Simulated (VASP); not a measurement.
# P2W: accuracy against cost in the PAW data sets and precision settings, part 3 of 3

How sensitive are energy, pressure and forces of P2W to the PAW data sets and precision settings? The series runs use LDA. The start is a cell from a database of measured crystal structures.

VASP 6.6.1, plane waves and PAW; the level of theory is named at each step.

So far. Step 12 (Precision settings: PREC = Accurate): Against the first of the series the energy moves by -0.03 meV an atom and the pressure by +0.01 GPa, after 13 cycles in 42 s. Step 13 (Precision settings: LREAL = Auto): Against PREC = Accurate, on which this run builds, the energy moves by -0.16 meV an atom and the pressure by +0.01 GPa, after 13 cycles in 85 s.

### 14. Precision settings: ADDGRID on (continued)

Level of this step: LDA; plane waves and PAW (P, W) (VASP).

OUTCAR, selected parts (step 14):

```text
  Total       -2.4166981     -2.2053308     -2.2491946      0.0000000      0.0000000      0.0223011
  in kB      -44.1982731    -40.3326381    -41.1348509      0.0000000      0.0000000      0.4078576
  external PRESSURE =     -41.8885874 kB  Pullay stress =       0.0000000 kB

 POSITION                                       TOTAL-FORCE (eV/Angst)
 -----------------------------------------------------------------------------------
     -3.75390     -0.00000     -6.34978         0.089855     -0.000000      0.105645
     -1.08476      0.00000     -0.15681        -0.089855      0.000000     -0.105645
     -1.20168     -0.00000     -3.92478        -0.004232     -0.000000      0.139004
     -3.63698      0.00000     -2.58182         0.004232      0.000000     -0.139004
     -3.00796      1.58400     -4.59691         0.010998      0.000000      0.031867
     -1.83070     -1.58400     -1.90968        -0.010998     -0.000000     -0.031867
 -----------------------------------------------------------------------------------
    total drift:                               -0.000000      0.000000      0.000000

  FREE ENERGIE OF THE ION-ELECTRON SYSTEM (eV)
  ---------------------------------------------------
  free  energy   TOTEN  =       -55.4719974495 eV

  energy  without entropy=      -55.4584177151  energy(sigma->0) =      -55.46520758

[... 2 parts as in an earlier step ...]

[... 1 further part left out ...]
[key lines of the parts left out:]
E-fermi :   9.2634
```

Against PREC = Accurate, on which this run builds, the energy stays within 0.01 meV an atom and the pressure within 0.01 GPa, after 13 cycles in 48 s.

### 15. Precision settings: LASPH off

The input, INCAR:

```
SYSTEM = P2W
PREC = Accurate
ENCUT = 400
EDIFF = 1E-06
NELM = 100
ISMEAR = -1
SIGMA = 0.05
LREAL = .FALSE.
ALGO = Normal
GGA = CA
NBANDS = 22
LASPH = .FALSE.
LORBIT = 11
LWAVE = .FALSE.
LCHARG = .FALSE.
KPAR = 4
ISIF = 2
```

The input, POSCAR:

```
P2W
1.0
    0.0000000000     -3.1680000000      0.0000000000
   -4.2500000000      1.5840000000      0.0000000000
   -0.5886594961      1.5840000000     -6.5065921737
P W
4 2
Direct
    0.8620000000      0.7481000000      0.9759000000
    0.1380000000      0.2519000000      0.0241000000
    0.4012000000      0.1992000000      0.6032000000
    0.5988000000      0.8008000000      0.3968000000
    0.1582000000      0.6099000000      0.7065000000
    0.8418000000      0.3901000000      0.2935000000
```

The input, KPOINTS:

```
Automatic mesh
0
Gamma
8 8 8
0 0 0
```

Potentials, in the order of the species: P and W (PBE family, release 64).

Started as:

```bash
> mpirun -np 4 vasp_std
```

The log of the run:

```text
[... set-up lines as in an earlier step ...]
 entering main loop
       N       E                     dE             d eps       ncg     rms          rms(c)
DAV:   1     0.857077744348E+02    0.85708E+02   -0.11899E+04  6600   0.104E+03
DAV:   2    -0.491287536533E+02   -0.13484E+03   -0.12684E+03  8692   0.232E+02
[... 1 cycle as in an earlier step ...]
DAV:   4    -0.573525087844E+02   -0.17518E+00   -0.17349E+00  9024   0.781E+00
DAV:   5    -0.573562430309E+02   -0.37342E-02   -0.37291E-02  9078   0.103E+00    0.398E+01
DAV:   6    -0.558657392145E+02    0.14905E+01   -0.71050E+00 10380   0.130E+01    0.166E+01
DAV:   7    -0.556142777681E+02    0.25146E+00   -0.20747E+00  9156   0.813E+00    0.100E+01
[...]
DAV:  11    -0.554720096395E+02    0.81654E-04   -0.32295E-04  8594   0.100E-01    0.741E-02
DAV:  12    -0.554720111550E+02   -0.15154E-05   -0.70148E-05  9070   0.454E-02    0.147E-02
DAV:  13    -0.554720102679E+02    0.88711E-06   -0.49622E-06  8426   0.134E-02
   1 F= -.55472010E+02 E0= -.55465221E+02  d E =-.135781E-01
```

It took 40 s on 4 MPI ranks of AMD EPYC 7R43, shared host; peak memory 1 GiB; 2.5 min of CPU time.

OUTCAR, selected parts (step 15):

```text
  Total       -2.4171898     -2.2052677     -2.2491495      0.0000000      0.0000000      0.0222309
  in kB      -44.2072655    -40.3314843    -41.1340258      0.0000000      0.0000000      0.4065737
  external PRESSURE =     -41.8909252 kB  Pullay stress =       0.0000000 kB

 POSITION                                       TOTAL-FORCE (eV/Angst)
 -----------------------------------------------------------------------------------
     -3.75390     -0.00000     -6.34978         0.089785     -0.000000      0.105728
     -1.08476      0.00000     -0.15681        -0.089785      0.000000     -0.105728
     -1.20168     -0.00000     -3.92478        -0.004208     -0.000000      0.139079
     -3.63698      0.00000     -2.58182         0.004208      0.000000     -0.139079
     -3.00796      1.58400     -4.59691         0.010950      0.000000      0.031914
     -1.83070     -1.58400     -1.90968        -0.010950      0.000000     -0.031914
 -----------------------------------------------------------------------------------
    total drift:                               -0.000000      0.000000      0.000000

  FREE ENERGIE OF THE ION-ELECTRON SYSTEM (eV)
  ---------------------------------------------------
  free  energy   TOTEN  =       -55.4720102679 eV

  energy  without entropy=      -55.4584322035  energy(sigma->0) =      -55.46522124

[... 2 parts as in an earlier step ...]

[... 1 further part left out ...]
[key lines of the parts left out:]
E-fermi :   9.2634
```

Against PREC = Accurate, on which this run builds, the energy stays within 0.01 meV an atom and the pressure within 0.01 GPa, after 13 cycles in 40 s.

### 16. The precision settings series as a table

This step: convergence of LDA results with the precision; plane waves and PAW (VASP 6.6.1).

No new run; the numbers come from the runs before.

Differences are taken from the run with PREC = Normal. Results of the series, by row:

```
         setting     status  energy less the reference (meV/atom)  pressure (GPa)  largest force difference (meV/Å)  SCF cycles  wall time (s)
      PREC = Low  converged                               0.02235          -4.197                             2.313          13             22
   PREC = Medium  converged                                0.0124          -4.192                             0.864          13             22
   PREC = Normal  converged                                     0          -4.189                                 0          13             23
   PREC = Single  converged                                0.0173          -4.187                             0.438          13             41
 PREC = Accurate  converged                             -0.004732          -4.189                             0.143          13             42
    LREAL = Auto  converged                               -0.1606          -4.179                             1.486          13             85
ADDGRID = .TRUE.  converged                              -0.00438          -4.189                              0.19          13             48
 LASPH = .FALSE.  converged                             -0.006657          -4.189                             0.118          13             40
```

### 17. Outcome

```yaml
spread_of_the_pressure_over_the_paw_data_sets: 0.985 GPa
spread_of_the_pressure_over_the_precision_settings: 0.0187 GPa
spread_of_the_energy_over_the_precision_settings: 0.183 meV/atom
```

What this shows: The choice of data set moves the pressure between -4.97 GPa (gw 64: P_GW W_sv_GW) and -3.98 GPa (materialsproject 64: P W_sv); the cutoffs differ too (400, 420 and 510 eV). Among the precision settings, LREAL = Auto moves the energy most against PREC = Accurate (-0.2 meV an atom), and LREAL = Auto the pressure (+0.01 GPa). The fastest converged run is PREC = Low, at 22 s against 42 s; on a shared host such times are rough. LREAL = Auto is slower here: projection in real space pays only in large cells. LASPH acts on gradient terms inside the spheres, which LDA lacks, so this test can't show its weight. Data sets differ in their zero of energy, so energies are not compared.

[Lines on the potential files, build, host, timing and source positions are cut from VASP's logs without a mark.]

[Logs are printed without paths, hosts, clocks, repeated set-up lines and the standing remarks that a program may print on its own settings, such as how far it seeks lower states.]

[Hosts, paths, dates, database ids (printed as entryN), source tags and the programs' standing remarks are cut or masked in the printed files.]

[A measured line is paired with the nearest computed mode of its activity, which favours agreement.]

[In band tables of VASP the shares of atoms and orbitals are scaled to a sum of 1 inside the atoms' spheres.]
